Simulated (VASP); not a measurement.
# How SCF threshold and plane-wave cutoff change a VASP run on Na2HgSbBr6

Aim: find how far the SCF threshold and plane-wave cutoff must be pushed for Na2HgSbBr6, and what that costs. The atoms are off their equilibrium sites, so that forces can be compared too. The series runs use PBEsol, on a cell relaxed with PBE. The SCF threshold tried: EDIFF = 0.01; EDIFF = 0.001; EDIFF = 1E-04; EDIFF = 1E-05; EDIFF = 1E-06; EDIFF = 1E-08. The plane-wave cutoff tried: ENCUT = 160; ENCUT = 190; ENCUT = 230; ENCUT = 260; ENCUT = 300; ENCUT = 340; ENCUT = 420; ENCUT = 520. The cell is invented: it takes the structure of a Materials Project entry for Cs2HgSbBr6 (space group 225 there), with some of its atoms replaced by other elements, volume scaled by an estimate. It may not be a known or stable phase.

Program: VASP 6.6.1. Level of theory: PBE; plane waves and PAW (Hg, Sb, Br, Na_pv), in the first sound run; inputs show where later runs differ. Results are calculated unless marked as measured.

Most raw output is cut from this account.

## Step 1: Starting point

Before any relaxation, the start is as follows. The structure is cubic, space group Fm-3m (No. 225). Conventional cell: a = 10.990 Å, b = 10.990 Å, c = 10.990 Å, α = 90.00°, β = 90.00°, γ = 90.00°. Hg has 6 Br at 2.85 Å nearest. Sb has 6 Br at 2.65 Å nearest. Nearest to Br lie 1 Sb at 2.65 Å and 1 Hg at 2.85 Å. Na has 12 Br at 3.89 Å nearest. It derives from Cs2HgSbBr6. it takes the structure of a Materials Project entry for Cs2HgSbBr6 (space group 225 there), with some of its atoms replaced by other elements, volume scaled by an estimate. Farther neighbours and most contacts between anions are not listed.

## Step 2: Rough relaxation of the start cell

The start is only an estimate, so a cheap relaxation brings it near a minimum before any careful run. PBE, the usual starting point, adds the gradient of the density.

The input, INCAR:

```
SYSTEM = Na2HgSbBr6
PREC = Normal
ENCUT = 400
EDIFF = 1E-05
NELM = 60
ISMEAR = -1
SIGMA = 0.05
LREAL = .FALSE.
ALGO = Fast
GGA = PE
NBANDS = 46
LORBIT = 11
LWAVE = .FALSE.
LCHARG = .FALSE.
KPAR = 2
NCORE = 2
IBRION = 2
NSW = 40
ISIF = 3
EDIFFG = -0.04
```

The input, POSCAR:

```
Na2HgSbBr6
1.0
    0.0000000000      5.4952090000      5.4952090000
    5.4952090000      0.0000000000      5.4952090000
    5.4952090000      5.4952090000      0.0000000000
Hg Sb Br Na
1 1 6 2
Direct
    0.5000000000      0.5000000000      0.5000000000
    0.0000000000      0.0000000000      0.0000000000
    0.7588910000      0.2411090000      0.2411090000
    0.2411090000      0.2411090000      0.7588910000
    0.2411090000      0.7588910000      0.7588910000
    0.2411090000      0.7588910000      0.2411090000
    0.7588910000      0.2411090000      0.7588910000
    0.7588910000      0.7588910000      0.2411090000
    0.7500000000      0.7500000000      0.7500000000
    0.2500000000      0.2500000000      0.2500000000
```

The input, KPOINTS:

```
Automatic mesh
0
Gamma
3 3 3
0 0 0
```

PAW data sets: Hg, Sb, Br and Na_pv (PBE family, release 64).

On the command line:

```bash
$ mpirun -np 4 vasp_std
```

It took 20 s on 4 MPI ranks of AMD EPYC 7R43, shared host; peak memory 0.62 GiB.

This run has no spin polarisation. Its electron count is odd, so without a moment it is a metal by construction. The k-mesh is coarse for a metal. This relaxation is a rough one on cheap settings, only to bring the start near its minimum. After so large a change of volume the plane waves of the start cell no longer fit, so the final stress carries a basis-set error. The run keeps the 48 symmetry operations of its start, so it cannot find a distortion of lower symmetry.

Relaxation path:

```csv
step,energy less that of the first step (eV),largest force (eV/Å),pressure (GPa),volume (Å³)
1,0.0000,0.8393,4.03,331.88
2,-0.5715,0.0297,0.04,373.62
```

```csv
"conventional cell, symmetrised",before,after,change
a (Å),10.990,11.433,+4.0 %
b (Å),10.990,11.433,+4.0 %
c (Å),10.990,11.433,+4.0 %
volume (Å³/atom),33.19,37.36,+12.6 %
```

The atoms that moved most (Å, as changes of fractional coordinates times the final cell):

```csv
atom,dx,dy,dz,length
Br3,0.042,0.000,0.000,0.042
Br4,0.000,0.000,0.042,0.042
Br5,-0.042,0.000,0.000,0.042
Br6,0.000,0.042,0.000,0.042
Br7,0.000,-0.042,0.000,0.042
Br8,0.000,0.000,-0.042,0.042
```

Final coordinates:

```xyz
10
Lattice="0.0000 5.7166 5.7166 5.7166 0.0000 5.7166 5.7166 5.7166 0.0000" Properties=species:S:1:pos:R:3 pbc="T T T"
Hg    5.7166    5.7166    5.7166
Sb    0.0000    0.0000    0.0000
Br    2.7988    5.7166    5.7166
Br    5.7166    5.7166    2.7988
Br    8.6344    5.7166    5.7166
Br    5.7166    2.7988    5.7166
Br    5.7166    8.6344    5.7166
Br    5.7166    5.7166    8.6344
Na    8.5748    8.5748    8.5748
Na    2.8583    2.8583    2.8583
```

This step gave:

```yaml
electrons: 73
bands: 46
irreducible_k_points: 4
symmetry_operations: 48
free_energy_toten: -24.41 eV
energy_at_zero_smearing: -24.39 eV
fermi_energy: 0.773 eV
pressure: 0.03618 GPa
metallic: yes
scf_cycles_over_all_ionic_steps: 24
```

It ends with a largest force of 0.030 eV/Å and a pressure of 0.04 GPa.

## Step 3: Second relaxation

A relaxation keeps the plane waves of the cell it began with, so it is repeated from the new cell, on a basis made for it.

INCAR is that of step 2.

The input, POSCAR:

```
Na2HgSbBr6
1.0
    0.0000000000      5.7165653479      5.7165653479
    5.7165653479      0.0000000000      5.7165653479
    5.7165653479      5.7165653479      0.0000000000
Hg Sb Br Na
1 1 6 2
Direct
    0.5000000000      0.5000000000      0.5000000000
    0.0000000000      0.0000000000      0.0000000000
    0.7552069952      0.2447930048      0.2447930048
    0.2447930048      0.2447930048      0.7552069952
    0.2447930048      0.7552069952      0.7552069952
    0.2447930048      0.7552069952      0.2447930048
    0.7552069952      0.2447930048      0.7552069952
    0.7552069952      0.7552069952      0.2447930048
    0.7500000000      0.7500000000      0.7500000000
    0.2500000000      0.2500000000      0.2500000000
```

KPOINTS is that of step 2.

On the command line:

```bash
$ mpirun -np 4 vasp_std
```

Elapsed: 12 s, on 4 MPI ranks; peak memory 0.62 GiB; 44 s of CPU time.

Little changed from the start: no atom moved by 0.005 Å and no cell edge by 0.1 %.

Numbers from this step:

```yaml
free_energy_toten: -24.43 eV
energy_at_zero_smearing: -24.42 eV
fermi_energy: 0.7736 eV
pressure: 0.02012 GPa
scf_cycles_over_all_ionic_steps: 14
```

It ends with a largest force of 0.028 eV/Å and a pressure of 0.02 GPa. The volume moved by under 0.01 %: the run met its threshold at the first step.

## Step 4: SCF threshold: EDIFF = 0.01

This step: PBEsol; plane waves and PAW (Hg, Sb, Br, Na_pv); invented cell (VASP 6.6.1).

EDIFF stops the electronic loop; forces need it tighter than energies do. PBEsol restores the gradient expansion of exchange and is tuned for the cells of solids.

The input, INCAR:

```
SYSTEM = Na2HgSbBr6
PREC = Accurate
ENCUT = 400
EDIFF = 0.01
NELM = 100
ISMEAR = -1
SIGMA = 0.05
LREAL = .FALSE.
ALGO = Normal
GGA = PS
NBANDS = 46
LORBIT = 11
LWAVE = .FALSE.
LCHARG = .FALSE.
KPAR = 4
ISIF = 2
```

The input, POSCAR:

```
Na2HgSbBr6
1.0
    0.0000000000      5.7165653479      5.7165653479
    5.7165653479      0.0000000000      5.7165653479
    5.7165653479      5.7165653479      0.0000000000
Hg Sb Br Na
1 1 6 2
Direct
    0.4972530000      0.5037360000      0.4994920000
    0.0056920000     -0.0070980000      0.0057850000
    0.7514780000      0.2467890000      0.2446980000
    0.2486050000      0.2443130000      0.7547410000
    0.2438450000      0.7513770000      0.7548550000
    0.2457120000      0.7583100000      0.2408920000
    0.7581910000      0.2381250000      0.7566080000
    0.7515100000      0.7516310000      0.2518470000
    0.7543440000      0.7449200000      0.7531220000
    0.2476620000      0.2475840000      0.2519960000
```

The input, KPOINTS:

```
Automatic mesh
0
Gamma
4 4 4
0 0 0
```

The structure was displaced a little from the last result, to break its symmetry.

On the command line:

```bash
$ mpirun -np 4 vasp_std
```

The job ended after 1.8 min (4 MPI ranks; peak memory 2.5 GiB).

The PAW data sets were made with PBE, which is usual practice but a small mismatch for other functionals.

Numbers from this step:

```
SCF cycles              : 9
irreducible k-points    : 36
symmetry operations     : 1
free energy (TOTEN)     : -26.39 eV
energy at zero smearing : -26.37 eV
Fermi energy            : 0.6521 eV
pressure                : -0.9224 GPa
```

The series starts at -2.6371 eV an atom and -0.92 GPa, after 9 cycles in 1.8 min.

## Step 5: SCF threshold: EDIFF = 0.001

Changes to INCAR since step 4:

```diff
@@ -3,3 +3,3 @@
 ENCUT = 400
-EDIFF = 0.01
+EDIFF = 0.001
 NELM = 100
```

POSCAR is that of step 4.

KPOINTS is that of step 4.

On the command line:

```bash
$ mpirun -np 4 vasp_std
```

The job ended after 2.1 min (4 MPI ranks; peak memory 2.4 GiB; 8.3 min of CPU time).

Against the run before the energy moves by +0.07 meV an atom and the pressure by -0.13 GPa, after 10 cycles in 2.1 min.

## Step 6: SCF threshold: EDIFF = 1E-04

Changes to INCAR since step 5:

```diff
@@ -3,3 +3,3 @@
 ENCUT = 400
-EDIFF = 0.001
+EDIFF = 1E-04
 NELM = 100
```

POSCAR is that of step 5.

KPOINTS is that of step 5.

On the command line:

```bash
$ mpirun -np 4 vasp_std
```

The job ended after 2.5 min (4 MPI ranks; peak memory 2.5 GiB; 9.9 min of CPU time).

Against the run before the energy stays within 0.01 meV an atom; the pressure moves by -0.16 GPa, after 13 cycles in 2.5 min.

## Step 7: SCF threshold: EDIFF = 1E-05

Changes to INCAR since step 6:

```diff
@@ -3,3 +3,3 @@
 ENCUT = 400
-EDIFF = 1E-04
+EDIFF = 1E-05
 NELM = 100
```

POSCAR is that of step 6.

KPOINTS is that of step 6.

On the command line:

```bash
$ mpirun -np 4 vasp_std
```

Wall time 2.7 min (4 MPI ranks); peak memory 2.5 GiB; 11 min of CPU time.

Against the run before the energy stays within 0.01 meV an atom; the pressure moves by -0.01 GPa, after 13 cycles in 2.7 min.

## Step 8: SCF threshold: EDIFF = 1E-06

Changes to INCAR since step 7:

```diff
@@ -3,3 +3,3 @@
 ENCUT = 400
-EDIFF = 1E-05
+EDIFF = 1E-06
 NELM = 100
```

POSCAR is that of step 7.

KPOINTS is that of step 7.

On the command line:

```bash
$ mpirun -np 4 vasp_std
```

It took 3 min on 4 MPI ranks; peak memory 2.4 GiB.

Against the run before the energy stays within 0.01 meV an atom; the pressure moves by +0.01 GPa, after 15 cycles in 3 min.

## Step 9: SCF threshold: EDIFF = 1E-08

Changes to INCAR since step 8:

```diff
@@ -3,3 +3,3 @@
 ENCUT = 400
-EDIFF = 1E-06
+EDIFF = 1E-08
 NELM = 100
```

POSCAR is that of step 8.

KPOINTS is that of step 8.

On the command line:

```bash
$ mpirun -np 4 vasp_std
```

The job ended after 3.8 min (4 MPI ranks; peak memory 2.4 GiB).

Against the run before the energy stays within 0.01 meV an atom and the pressure within 0.01 GPa, after 19 cycles in 3.8 min.

## Step 10: The SCF threshold series as a table

This step: convergence of PBEsol results with the threshold; plane waves and PAW; invented cell (VASP 6.6.1).

No new run; the numbers come from the runs before.

Differences are taken from the run with EDIFF = 1E-08. Results of the series, by row:

```csv
setting,status,energy less the reference (meV/atom),pressure (GPa),largest force difference (meV/Å),SCF cycles,wall time (s)
EDIFF = 0.01,converged,-0.07191,-0.9224,14.89,9,106
EDIFF = 0.001,converged,0.002743,-1.055,2.11,10,125
EDIFF = 1E-04,converged,-3.50e-5,-1.215,0.899,13,149
EDIFF = 1E-05,converged,-1.44e-4,-1.221,0.521,13,162
EDIFF = 1E-06,converged,-4.20e-5,-1.212,0.083,15,178
EDIFF = 1E-08,converged,0,-1.211,0,19,229.1
```

## Step 11: Plane-wave cutoff: ENCUT = 160

This step: PBEsol; plane waves and PAW (Hg, Sb, Br, Na_pv); invented cell (VASP 6.6.1).

The basis grows with ENCUT, and energy and stress both move with it.

Changes to INCAR since step 9:

```diff
@@ -2,4 +2,4 @@
 PREC = Accurate
-ENCUT = 400
-EDIFF = 1E-08
+ENCUT = 160
+EDIFF = 1E-06
 NELM = 100
```

POSCAR is that of step 9.

KPOINTS is that of step 9.

On the command line:

```bash
$ mpirun -np 4 vasp_std
```

Run time: 40 s. Hardware: 4 MPI ranks; peak memory 0.93 GiB.

This step gave:

| Item | Value |
| --- | --- |
| SCF cycles | 13 |
| free energy (TOTEN) | -20.00 eV |
| energy at zero smearing | -19.98 eV |
| Fermi energy | 0.6548 eV |
| pressure | -35.04 GPa |

The series starts at -1.9983 eV an atom and -35.04 GPa, after 13 cycles in 40 s.

## Step 12: Plane-wave cutoff: ENCUT = 190

Changes to INCAR since step 11:

```diff
@@ -2,3 +2,3 @@
 PREC = Accurate
-ENCUT = 160
+ENCUT = 190
 EDIFF = 1E-06
```

POSCAR is that of step 11.

KPOINTS is that of step 11.

On the command line:

```bash
$ mpirun -np 4 vasp_std
```

Wall time 48 s (4 MPI ranks); peak memory 0.99 GiB.

Against the run before the energy moves by -525.72 meV an atom and the pressure by +23.26 GPa, after 14 cycles in 48 s.

## Step 13: Plane-wave cutoff: ENCUT = 230

Changes to INCAR since step 12:

```diff
@@ -2,3 +2,3 @@
 PREC = Accurate
-ENCUT = 190
+ENCUT = 230
 EDIFF = 1E-06
```

POSCAR is that of step 12.

KPOINTS is that of step 12.

On the command line:

```bash
$ mpirun -np 4 vasp_std
```

Elapsed: 68 s, on 4 MPI ranks; peak memory 1.3 GiB.

Against the run before the energy moves by -100.38 meV an atom and the pressure by +8.86 GPa, after 15 cycles in 68 s.

## Step 14: Plane-wave cutoff: ENCUT = 260

Changes to INCAR since step 13:

```diff
@@ -2,3 +2,3 @@
 PREC = Accurate
-ENCUT = 230
+ENCUT = 260
 EDIFF = 1E-06
```

POSCAR is that of step 13.

KPOINTS is that of step 13.

On the command line:

```bash
$ mpirun -np 4 vasp_std
```

Elapsed: 2 min, on 4 MPI ranks; peak memory 1.8 GiB; 7.8 min of CPU time.

Against the run before the energy moves by -11.91 meV an atom and the pressure by +1.45 GPa, after 15 cycles in 2 min.

## Step 15: Plane-wave cutoff: ENCUT = 300

Changes to INCAR since step 14:

```diff
@@ -2,3 +2,3 @@
 PREC = Accurate
-ENCUT = 260
+ENCUT = 300
 EDIFF = 1E-06
```

POSCAR is that of step 14.

KPOINTS is that of step 14.

On the command line:

```bash
$ mpirun -np 4 vasp_std
```

Wall time 2 min (4 MPI ranks); peak memory 1.9 GiB; 8 min of CPU time.

Against the run before the energy moves by -0.56 meV an atom and the pressure by +0.28 GPa, after 15 cycles in 2 min.

## Step 16: Plane-wave cutoff: ENCUT = 340

Changes to INCAR since step 15:

```diff
@@ -2,3 +2,3 @@
 PREC = Accurate
-ENCUT = 300
+ENCUT = 340
 EDIFF = 1E-06
```

POSCAR is that of step 15.

KPOINTS is that of step 15.

On the command line:

```bash
$ mpirun -np 4 vasp_std
```

Run time: 2.7 min. Hardware: 4 MPI ranks; peak memory 2.1 GiB; 11 min of CPU time.

Against the run before the energy moves by +0.38 meV an atom and the pressure by -0.03 GPa, after 15 cycles in 2.7 min.

## Step 17: Plane-wave cutoff: ENCUT = 420

Changes to INCAR since step 16:

```diff
@@ -2,3 +2,3 @@
 PREC = Accurate
-ENCUT = 340
+ENCUT = 420
 EDIFF = 1E-06
```

POSCAR is that of step 16.

KPOINTS is that of step 16.

On the command line:

```bash
$ mpirun -np 4 vasp_std
```

Run time: 3.5 min. Hardware: 4 MPI ranks; peak memory 2.6 GiB.

Against the run before the energy moves by -0.66 meV an atom and the pressure by +0.03 GPa, after 15 cycles in 3.5 min.

## Step 18: Plane-wave cutoff: ENCUT = 520

Changes to INCAR since step 17:

```diff
@@ -2,3 +2,3 @@
 PREC = Accurate
-ENCUT = 420
+ENCUT = 520
 EDIFF = 1E-06
```

POSCAR is that of step 17.

KPOINTS is that of step 17.

On the command line:

```bash
$ mpirun -np 4 vasp_std
```

Wall time 5 min (4 MPI ranks); peak memory 3.4 GiB; 20 min of CPU time.

Against the run before the energy moves by -0.51 meV an atom and the pressure by +0.06 GPa, after 15 cycles in 5 min.

## Step 19: The plane-wave cutoff series as a table

This step: convergence of PBEsol results with the cutoff; plane waves and PAW; invented cell (VASP 6.6.1).

No new run; the numbers come from the runs before.

Differences are taken from the run with ENCUT = 520. Results of the series, by row:

```csv
setting,status,energy less the reference (meV/atom),pressure (GPa),largest force difference (meV/Å),SCF cycles,wall time (s)
ENCUT = 160,converged,639.4,-35.04,34.68,13,40
ENCUT = 190,converged,113.6,-11.78,12.84,14,48
ENCUT = 230,converged,13.26,-2.918,7.07,15,68
ENCUT = 260,converged,1.356,-1.469,1.81,15,118
ENCUT = 300,converged,0.7949,-1.19,1.844,15,121
ENCUT = 340,converged,1.172,-1.222,0.79,15,160
ENCUT = 420,converged,0.5143,-1.196,1.809,15,211.1
ENCUT = 520,converged,0,-1.141,0,15,300.1
```

## Step 20: Summary of results

```
SCF threshold from which the energy stays within 10 meV/atom of the reference     : EDIFF = 0.01
SCF threshold from which the energy stays within 1 meV/atom of the reference      : EDIFF = 0.01
SCF threshold from which the pressure stays within 0.2 GPa of the reference       : EDIFF = 0.001
spread of the pressure over the SCF threshold                                     : 0.298 GPa
spread of the energy over the SCF threshold                                       : 0.0747 meV/atom
plane-wave cutoff from which the energy stays within 10 meV/atom of the reference : ENCUT = 260
plane-wave cutoff from which the energy stays within 1 meV/atom of the reference  : ENCUT = 420
plane-wave cutoff from which the pressure stays within 0.2 GPa of the reference   : ENCUT = 300
spread of the pressure over the plane-wave cutoff                                 : 33.9 GPa
spread of the energy over the plane-wave cutoff                                   : 639 meV/atom
```

What this shows: From EDIFF = 0.01 on, the energy stays within 1 meV an atom of the reference, at 46 % of its time. The pressure holds within 0.2 GPa from EDIFF = 0.001 on. The loosest stop saves 10 of 19 cycles and costs -0.1 meV an atom, +0.29 GPa, 14.9 meV/Å in forces. From ENCUT = 420 on, the energy stays within 1 meV an atom of the reference, at 70 % of its time. The pressure holds within 0.2 GPa from ENCUT = 300 on. These cutoffs are 0.6 to 2 times the default of the data sets, about 260 eV; at the default the run is off by +1.4 meV an atom, -0.33 GPa, 1.8 meV/Å in forces, and at 1.3 times by +1.2 meV an atom, -0.08 GPa, 0.8 meV/Å in forces. Energy differences between like cells converge faster than these totals. Differences are taken from the run with ENCUT = 520, which is itself not the exact limit. The runs at ENCUT = 160; ENCUT = 190 are over 30 meV an atom or 2 GPa off and describe the material poorly.

[Lines on the potential files, build, host, timing and source positions are cut from VASP's logs without a mark.]

[Logs are printed without paths, hosts, clocks, repeated set-up lines and the standing remarks that a program may print on its own settings, such as how far it seeks lower states.]

[Hosts, paths, dates, database ids (printed as entryN), source tags and the programs' standing remarks are cut or masked in the printed files.]

[A measured line is paired with the nearest computed mode of its activity, which favours agreement.]

[In band tables of VASP the shares of atoms and orbitals are scaled to a sum of 1 inside the atoms' spheres.]
